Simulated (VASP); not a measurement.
# Lattice of TaFe2 across functionals and dispersion corrections, part 4 of 5

Aim: relax TaFe2 with several functionals and dispersion schemes, and compare the cells. The start is a computed cell from the Materials Project.

VASP 6.6.1, plane waves and PAW; the level of theory is named at each step.

Still holding for the runs below: The magnetic state follows from one typed start and may not be the lowest. The k-mesh is coarse for a metal.

So far. Step 2 (Relaxation with LDA): It ends with a largest force of 0.004 eV/Å and a pressure of 0.06 GPa. The conventional cell has a = 4.671 and c = 7.620 Å. The moments are lost on the way, which shrinks a magnet's cell; a magnetic solution may have been missed. Step 3 (Relaxation with PBEsol): It ends at 12.32 Å³/atom, -8.8 % from the start, with 0.01 GPa left. The conventional cell has a = 4.699 and c = 7.730 Å. The largest moment is 0.78 μB.

### Step 4. Relaxation with r2SCAN

This step: r2SCAN, spin-polarised from a ferromagnetic start; plane waves and PAW (Ta_pv, Fe) (VASP 6.6.1).

r2SCAN adds the kinetic-energy density, costs more than a GGA and is run with LASPH.

File INCAR:

```
SYSTEM = TaFe2
PREC = Accurate
ENCUT = 520
EDIFF = 1E-06
NELM = 100
ISMEAR = -1
SIGMA = 0.05
LREAL = .FALSE.
ALGO = Normal
METAGGA = R2SCAN
LASPH = .TRUE.
NBANDS = 86
ISPIN = 2
MAGMOM = 0 0 0 0 3 3 3 3 3 3 3 3
LMAXMIX = 4
LORBIT = 11
LWAVE = .FALSE.
LCHARG = .FALSE.
KPAR = 8
IBRION = 2
NSW = 60
ISIF = 3
EDIFFG = -0.01
```

File POSCAR:

```
TaFe2
1.0
    4.8647920671      0.0000000000      0.0000000000
   -2.4323960335      4.2130335142      0.0000000000
    0.0000000000      0.0000000000      7.9055319000
Ta Fe
4 8
Direct
    0.6666666700      0.3333333300      0.4423339900
    0.3333333300      0.6666666700      0.9423339900
    0.3333333300      0.6666666700      0.5576660100
    0.6666666700      0.3333333300      0.0576660100
    0.3386430700      0.1693215400      0.7500000000
    0.1693215400      0.8306784600      0.2500000000
    0.1693215400      0.3386430700      0.2500000000
    0.8306784600      0.6613569300      0.7500000000
    0.0000000000      0.0000000000      0.0000000000
    0.6613569300      0.8306784600      0.2500000000
    0.8306784600      0.1693215400      0.7500000000
    0.0000000000      0.0000000000      0.5000000000
```

File KPOINTS:

```
Automatic mesh
0
Gamma
5 5 3
0 0 0
```

The projector-augmented-wave data sets are Ta_pv and Fe (PBE family, release 64).

Run with:

```console
$ mpirun -np 8 vasp_std
```

Output:

```text
[banner, memory and clock lines left out]
running    8 mpi-ranks, on    1 nodes
[...]
[... a notice as in an earlier step ...]

 [... a notice as in an earlier step ...]

 LDA part: xc-table for (None), standard interpolation
 POSCAR, INCAR and KPOINTS ok, starting setup
[...]
entering main loop
       N       E                     dE             d eps       ncg     rms          rms(c)
DAV:   1     0.939640915028E+03    0.93964E+03   -0.48349E+04  3480   0.158E+03
DAV:   2    -0.214449468626E+03   -0.11541E+04   -0.10893E+04  3440   0.426E+02
DAV:   3    -0.331847099336E+03   -0.11740E+03   -0.99830E+02  3780   0.155E+02
DAV:   4    -0.339811198757E+03   -0.79641E+01   -0.75750E+01  4480   0.383E+01
[...]
DAV:  23    -0.310172444207E+03   -0.74902E-06   -0.19446E-05  3920   0.247E-02    0.393E-02
DAV:  24    -0.310172453829E+03   -0.96225E-05   -0.30229E-05  3974   0.230E-02    0.159E-02
DAV:  25    -0.310172452905E+03    0.92435E-06   -0.16317E-06  2898   0.906E-03
   1 F= -.31017245E+03 E0= -.31013187E+03  d E =-.310172E+03  mag=    17.0374
[... from here on, the cycles between the ionic steps are left out ...]
   2 F= -.31017197E+03 E0= -.31013123E+03  d E =0.486227E-03  mag=    16.9671
   3 F= -.31017279E+03 E0= -.31013215E+03  d E =-.337060E-03  mag=    17.0091
   4 F= -.31017279E+03 E0= -.31013216E+03  d E =-.338931E-03  mag=    17.0096
   5 F= -.31017270E+03 E0= -.31013209E+03  d E =-.248434E-03  mag=    17.0225
   6 F= -.31017279E+03 E0= -.31013216E+03  d E =-.332308E-03  mag=    17.0130
   7 F= -.31017279E+03 E0= -.31013216E+03  d E =-.334874E-03  mag=    17.0122
   8 F= -.31017279E+03 E0= -.31013216E+03  d E =-.338160E-03  mag=    17.0112
   9 F= -.31017279E+03 E0= -.31013216E+03  d E =-.338697E-03  mag=    17.0105
  10 F= -.31017287E+03 E0= -.31013220E+03  d E =-.799086E-04  mag=    17.0140
  11 F= -.31017288E+03 E0= -.31013219E+03  d E =-.844809E-04  mag=    17.0157
[...]
reached required accuracy - stopping structural energy minimisation
```

The job ended after 21 min (8 MPI ranks of Intel Xeon Platinum 8259CL at 2.50GHz (Skylake/Cascade Lake), shared host; peak memory 4.3 GiB; 2.5 h of CPU time).

OUTCAR, selected parts (step 4):

```text
  Total       -0.0112740     -0.0112740     -0.0333230     -0.0000000      0.0000000      0.0000000
  in kB       -0.1116461     -0.1116461     -0.3299973     -0.0000000      0.0000000      0.0000000
  external PRESSURE =      -0.1844298 kB  Pullay stress =       0.0000000 kB

 POSITION                                       TOTAL-FORCE (eV/Angst)
 -----------------------------------------------------------------------------------
      2.43017      1.40306      3.49666         0.000000      0.000000     -0.006497
     -0.00000      2.80612      7.45077         0.000000      0.000000     -0.006497
     -0.00000      2.80612      4.41156         0.000000      0.000000      0.006497
      2.43017      1.40306      0.45745         0.000000      0.000000      0.006497
      1.23394      0.71241      5.93116         0.003283      0.001895     -0.000000
     -1.19623      3.49677      1.97705         0.003283     -0.001895     -0.000000
      0.00000      1.42483      1.97705         0.000000      0.003790     -0.000000
      2.43017      2.78435      5.93116        -0.000000     -0.003790     -0.000000
     -2.43017      4.20918     -0.00000         0.000000      0.000000     -0.000000
      1.19623      3.49677      1.97705        -0.003283     -0.001895     -0.000000
      3.62641      0.71241      5.93116        -0.003283      0.001895     -0.000000
     -2.43017      4.20918      3.95411         0.000000      0.000000     -0.000000
 -----------------------------------------------------------------------------------
    total drift:                               -0.000008      0.000005     -0.000001

  FREE ENERGIE OF THE ION-ELECTRON SYSTEM (eV)
  ---------------------------------------------------
  free  energy   TOTEN  =      -310.1728760822 eV

  energy  without entropy=     -310.0914972288  energy(sigma->0) =     -310.13218666

 magnetization (x)
# of ion       s       p       d       tot
------------------------------------------
    1       -0.008  -0.062  -0.238  -0.308
    2       -0.008  -0.062  -0.238  -0.308
    3       -0.008  -0.062  -0.238  -0.308
    4       -0.008  -0.062  -0.238  -0.308
    5        0.004  -0.061   2.437   2.380
    6        0.004  -0.061   2.437   2.380
    7        0.004  -0.061   2.437   2.380
    8        0.004  -0.061   2.437   2.380
    9        0.008  -0.067   2.547   2.488
   10        0.004  -0.061   2.437   2.380
   11        0.004  -0.061   2.437   2.380
   12        0.008  -0.067   2.547   2.488
--------------------------------------------------
tot          0.006  -0.747  18.767  18.026

[... 2 parts as in an earlier step ...]

[... 2 further parts left out ...]
[key lines of the parts left out:]
E-fermi :   6.0929
```

SCAN-type functionals tend to overstate the moments of itinerant magnets.

Little changed from the start: no atom moved by 0.005 Å and no cell edge by 0.1 %.

It ends at 13.48 Å³/atom, -0.1 % from the start, with -0.02 GPa left. The conventional cell has a = 4.860 and c = 7.908 Å. The largest moment is 2.49 μB.

### Step 5. Relaxation with r2SCAN + rVV10

This step: r2SCAN with rVV10, spin-polarised from a ferromagnetic start; plane waves and PAW (Ta_pv, Fe) (VASP 6.6.1).

LUSE_VDW switches on a nonlocal correlation term for dispersion.

INCAR: that of step 4 with these lines changed.

```diff
@@ -10,2 +10,6 @@
 METAGGA = R2SCAN
+LUSE_VDW = .TRUE.
+IVDW_NL = 2
+BPARAM = 11.95
+CPARAM = 0.0093
 LASPH = .TRUE.
```

POSCAR is that of step 4.

KPOINTS is that of step 4.

Run with:

```console
$ mpirun -np 8 vasp_std
```

Output:

```text
[banner, memory and clock lines left out]
running    8 mpi-ranks, on    1 nodes
[...]
[... a notice as in an earlier step ...]

|                                                                             |
|               ----> ADVICE to this user running VASP <----                  |
|                                                                             |
|     You have switched on vdW-DFT.                                           |
|     This routine was written and supplied by Jiri Klimes. We recommend      |
|     that you carefully read and cite the following publications:            |
|       J. Klimes, D.R. Bowler, A. Michelides                                 |
|          J. Phys.: Cond Matt. 22 022201 (2010)                              |
|       J. Klimes, D.R. Bowler, A. Michelides                                 |
|          Phys. Rev. B. 83, 195131 (2011)                                    |
|     and references therein.                                                 |
[...]
Total rVV10 correction in eV:      2.0763960   129.2473061
Total rVV10 correction in eV:      2.0763960   129.2473061
Total rVV10 correction in eV:      2.0763960   129.2473061
Total rVV10 correction in eV:      2.0763960   129.2473061
Total rVV10 correction in eV:      2.0763960   129.2473061
Total rVV10 correction in eV:      2.0763960   129.2473061
Total rVV10 correction in eV:      2.0763960   129.2473061
   1 F= -.30809470E+03 E0= -.30805430E+03  d E =-.308095E+03  mag=    17.0362
[... from here on, the cycles between the ionic steps are left out ...]
   2 F= -.30808624E+03 E0= -.30804463E+03  d E =0.846614E-02  mag=    16.6786
   3 F= -.30810276E+03 E0= -.30806207E+03  d E =-.805107E-02  mag=    16.8953
   4 F= -.30810275E+03 E0= -.30806208E+03  d E =-.804801E-02  mag=    16.8981
   5 F= -.30810294E+03 E0= -.30806219E+03  d E =-.189554E-03  mag=    16.8995
   6 F= -.30810297E+03 E0= -.30806216E+03  d E =-.221561E-03  mag=    16.9002
   7 F= -.30810298E+03 E0= -.30806217E+03  d E =-.223403E-03  mag=    16.9001
   8 F= -.30810298E+03 E0= -.30806215E+03  d E =0.667706E-06  mag=    16.8990
 trial-energy change:    0.000001  1 .order   -0.000032   -0.000065    0.000001
 step:   0.9929(harm=  0.9929)  dis= 0.00071  next Energy=  -308.103008 (dE=-0.318E-04)
 reached required accuracy - stopping structural energy minimisation
```

Elapsed: 32 min, on 8 MPI ranks; peak memory 6.6 GiB; 4.1 h of CPU time.

Parts of OUTCAR (step 5):

```text
  Total       -0.0109556     -0.0109556     -0.0384291     -0.0000000      0.0000000      0.0000000
  in kB       -0.1092958     -0.1092958     -0.3833805     -0.0000000      0.0000000      0.0000000
  external PRESSURE =      -0.2006574 kB  Pullay stress =       0.0000000 kB

 POSITION                                       TOTAL-FORCE (eV/Angst)
 -----------------------------------------------------------------------------------
      2.42435      1.39970      3.48512         0.000000      0.000000      0.001664
     -0.00000      2.79939      7.42907         0.000000      0.000000      0.001664
     -0.00000      2.79939      4.40279         0.000000      0.000000     -0.001664
      2.42435      1.39970      0.45883         0.000000      0.000000     -0.001664
      1.23118      0.71082      5.91593        -0.000349     -0.000202     -0.000000
     -1.19317      3.48827      1.97198        -0.000349      0.000202     -0.000000
      0.00000      1.42164      1.97198        -0.000000     -0.000404     -0.000000
      2.42435      2.77745      5.91593         0.000000      0.000404     -0.000000
     -2.42435      4.19909      0.00000         0.000000      0.000000     -0.000000
      1.19317      3.48827      1.97198         0.000349      0.000202     -0.000000
      3.61751      0.71082      5.91593         0.000349     -0.000202     -0.000000
     -2.42435      4.19909      3.94395         0.000000      0.000000     -0.000000
 -----------------------------------------------------------------------------------
    total drift:                               -0.000008      0.000004     -0.000001

  FREE ENERGIE OF THE ION-ELECTRON SYSTEM (eV)
  ---------------------------------------------------
  free  energy   TOTEN  =      -308.1029751298 eV

  energy  without entropy=     -308.0213288254  energy(sigma->0) =     -308.06215198

 magnetization (x)
# of ion       s       p       d       tot
------------------------------------------
    1       -0.008  -0.062  -0.235  -0.305
    2       -0.008  -0.062  -0.235  -0.305
    3       -0.008  -0.062  -0.235  -0.305
    4       -0.008  -0.062  -0.235  -0.305
    5        0.004  -0.060   2.415   2.359
    6        0.004  -0.060   2.415   2.359
    7        0.004  -0.060   2.415   2.359
    8        0.004  -0.060   2.415   2.359
    9        0.008  -0.067   2.530   2.471
   10        0.004  -0.060   2.415   2.359
   11        0.004  -0.060   2.415   2.359
   12        0.008  -0.067   2.530   2.471
--------------------------------------------------
tot          0.005  -0.741  18.612  17.876

[... 2 parts as in an earlier step ...]

[... 2 further parts left out ...]
[key lines of the parts left out:]
E-fermi :   6.1502
```

Relaxation path:

| step | energy less that of the first step (eV) | largest force (eV/Å) | pressure (GPa) | volume (Å³) |
| --- | --- | --- | --- | --- |
| 1 | 0.0000 | 0.0270 | -1.77 | 162.03 |
| 2 | 0.0085 | 0.0493 | 2.64 | 158.55 |
| 3 | -0.0081 | 0.0366 | 0.05 | 160.59 |
| 4 | -0.0080 | 0.0364 | 0.01 | 160.62 |
| 5 | -0.0082 | 0.0194 | -0.07 | 160.62 |
| 6 | -0.0083 | 0.0135 | -0.03 | 160.62 |
| 7 | -0.0083 | 0.0132 | -0.01 | 160.62 |
| 8 | -0.0083 | 0.0017 | -0.02 | 160.60 |

| conventional cell, symmetrised | before | after | change |
| --- | --- | --- | --- |
| a (Å) | 4.865 | 4.849 | -0.3 % |
| b (Å) | 4.865 | 4.849 | -0.3 % |
| c (Å) | 7.906 | 7.888 | -0.2 % |
| volume (Å³/atom) | 13.50 | 13.38 | -0.9 % |

The relaxed structure:

```cif
data_structure
_symmetry_space_group_name_H-M 'P 1'
_symmetry_Int_Tables_number 1
_cell_length_a 4.8487
_cell_length_b 4.8487
_cell_length_c 7.8879
_cell_angle_alpha 90.000
_cell_angle_beta 90.000
_cell_angle_gamma 120.000
_cell_volume 160.60
loop_
_atom_site_label
_atom_site_type_symbol
_atom_site_fract_x
_atom_site_fract_y
_atom_site_fract_z
_atom_site_occupancy
Ta1 Ta 0.66667 0.33333 0.44183 1
Ta2 Ta 0.33333 0.66667 0.94183 1
Ta3 Ta 0.33333 0.66667 0.55817 1
Ta4 Ta 0.66667 0.33333 0.05817 1
Fe5 Fe 0.33856 0.16928 0.75000 1
Fe6 Fe 0.16928 0.83072 0.25000 1
Fe7 Fe 0.16928 0.33856 0.25000 1
Fe8 Fe 0.83072 0.66144 0.75000 1
Fe9 Fe 0.00000 0.00000 0.00000 1
Fe10 Fe 0.66144 0.83072 0.25000 1
Fe11 Fe 0.83072 0.16928 0.75000 1
Fe12 Fe 0.00000 0.00000 0.50000 1
```

It ends at 13.38 Å³/atom, -0.9 % from the start, with -0.02 GPa left. The conventional cell has a = 4.849 and c = 7.888 Å. The largest moment is 2.47 μB. Against plain r2SCAN, the dispersion term moves a by -0.2 % and c by -0.3 %.

### Step 6. Relaxation with SCAN

This step: SCAN, spin-polarised from a ferromagnetic start; plane waves and PAW (Ta_pv, Fe) (VASP 6.6.1).

SCAN adds the kinetic-energy density; it is numerically more delicate than r2SCAN.

INCAR: that of step 5 with these lines changed.

```diff
@@ -9,7 +9,3 @@
 ALGO = Normal
-METAGGA = R2SCAN
-LUSE_VDW = .TRUE.
-IVDW_NL = 2
-BPARAM = 11.95
-CPARAM = 0.0093
+METAGGA = SCAN
 LASPH = .TRUE.
```

POSCAR is that of step 5.

KPOINTS is that of step 5.

Run with:

```console
$ mpirun -np 8 vasp_std
```

Output:

```text
[... set-up lines as in an earlier step ...]
 entering main loop
       N       E                     dE             d eps       ncg     rms          rms(c)
DAV:   1     0.841929819631E+03    0.84193E+03   -0.48049E+04  3472   0.157E+03
DAV:   2    -0.318458944407E+03   -0.11604E+04   -0.10945E+04  3440   0.428E+02
DAV:   3    -0.438149592205E+03   -0.11969E+03   -0.10244E+03  3756   0.157E+02
DAV:   4    -0.446482452154E+03   -0.83329E+01   -0.79107E+01  4536   0.390E+01
[...]
DAV:  27    -0.412385867161E+03    0.95385E-05   -0.16189E-07  1918   0.260E-03    0.735E-04
DAV:  28    -0.412385873488E+03   -0.63269E-05   -0.57735E-08  1912   0.172E-03    0.306E-04
DAV:  29    -0.412385872851E+03    0.63705E-06   -0.34465E-08  1900   0.101E-03
   1 F= -.41238587E+03 E0= -.41234142E+03  d E =-.412386E+03  mag=    16.1695
[...]
2 F= -.41248284E+03 E0= -.41243990E+03  d E =-.969622E-01  mag=    13.4346
[...]
3 F= -.41253751E+03 E0= -.41249005E+03  d E =-.151636E+00  mag=    14.2544
[...]
4 F= -.41252917E+03 E0= -.41247945E+03  d E =-.143301E+00  mag=    14.7848
[...]
5 F= -.41253037E+03 E0= -.41248076E+03  d E =-.144499E+00  mag=    14.7481
[...]
6 F= -.41253534E+03 E0= -.41248592E+03  d E =-.496521E-02  mag=    14.5766
 trial-energy change:   -0.004965  1 .order   -0.001308   -0.002449   -0.000167
 step:   0.9104(harm=  0.9703)  dis= 0.00408  next Energy=  -412.535338 (dE=-0.497E-02)
 reached required accuracy - stopping structural energy minimisation
```

It took 24 min on 8 MPI ranks; peak memory 4.3 GiB; 3.1 h of CPU time.

From OUTCAR (step 6):

```text
  Total       -0.0608323     -0.0608323      0.0020613     -0.0000000      0.0000000     -0.0000000
  in kB       -0.6228049     -0.6228049      0.0211037     -0.0000000      0.0000000     -0.0000000
  external PRESSURE =      -0.4081687 kB  Pullay stress =       0.0000000 kB

 POSITION                                       TOTAL-FORCE (eV/Angst)
 -----------------------------------------------------------------------------------
      2.40327      1.38753      3.46028        -0.000000      0.000000     -0.006829
     -0.00000      2.77505      7.37111        -0.000000      0.000000     -0.006829
     -0.00000      2.77505      4.36138        -0.000000      0.000000      0.006829
      2.40327      1.38753      0.45055        -0.000000      0.000000      0.006829
      1.21691      0.70258      5.86624        -0.003243     -0.001872     -0.000000
     -1.18635      3.45999      1.95541        -0.003243      0.001872      0.000000
      0.00000      1.40517      1.95541        -0.000000     -0.003744     -0.000000
      2.40327      2.75741      5.86624         0.000000      0.003744      0.000000
      0.00000      0.00000      0.00000        -0.000000      0.000000      0.000000
      1.18635      3.45999      1.95541         0.003243      0.001872      0.000000
      3.58962      0.70258      5.86624         0.003243     -0.001872      0.000000
      0.00000      0.00000      3.91083        -0.000000      0.000000      0.000000
 -----------------------------------------------------------------------------------
    total drift:                               -0.000008      0.000004     -0.000001

  FREE ENERGIE OF THE ION-ELECTRON SYSTEM (eV)
  ---------------------------------------------------
  free  energy   TOTEN  =      -412.5353373178 eV

  energy  without entropy=     -412.4364999803  energy(sigma->0) =     -412.48591865

 magnetization (x)
# of ion       s       p       d       tot
------------------------------------------
    1       -0.015  -0.052  -0.396  -0.463
    2       -0.015  -0.052  -0.396  -0.463
    3       -0.015  -0.052  -0.396  -0.463
    4       -0.015  -0.052  -0.396  -0.463
    5        0.005  -0.016   2.105   2.094
    6        0.005  -0.016   2.105   2.094
    7        0.005  -0.016   2.105   2.094
    8        0.005  -0.016   2.105   2.094
    9        0.009  -0.031   2.269   2.246
   10        0.005  -0.016   2.105   2.094
   11        0.005  -0.016   2.105   2.094
   12        0.009  -0.031   2.269   2.246
--------------------------------------------------
tot         -0.009  -0.367  15.580  15.204

[... 2 parts as in an earlier step ...]

[... 2 further parts left out ...]
[key lines of the parts left out:]
E-fermi :   6.2775
```

Spin moment in the PAW sphere by atom:

| atom | spin moment in the PAW sphere (μB) |
| --- | --- |
| Ta1 | -0.46 |
| Ta2 | -0.46 |
| Ta3 | -0.46 |
| Ta4 | -0.46 |
| Fe5 | 2.09 |
| Fe6 | 2.09 |
| Fe7 | 2.09 |
| Fe8 | 2.09 |
| Fe9 | 2.25 |
| Fe10 | 2.09 |
| Fe11 | 2.09 |
| Fe12 | 2.25 |

It ends at 13.04 Å³/atom, -3.4 % from the start, with -0.04 GPa left. The conventional cell has a = 4.807 and c = 7.822 Å. The largest moment is 2.25 μB.

(Part 4 of 5 ends here.)

[Lines on the potential files, build, host, timing and source positions are cut from VASP's logs without a mark.]

[Logs are printed without paths, hosts, clocks, repeated set-up lines and the standing remarks that a program may print on its own settings, such as how far it seeks lower states.]

[Hosts, paths, dates, database ids (printed as entryN), source tags and the programs' standing remarks are cut or masked in the printed files.]

[A measured line is paired with the nearest computed mode of its activity, which favours agreement.]

[In band tables of VASP the shares of atoms and orbitals are scaled to a sum of 1 inside the atoms' spheres.]
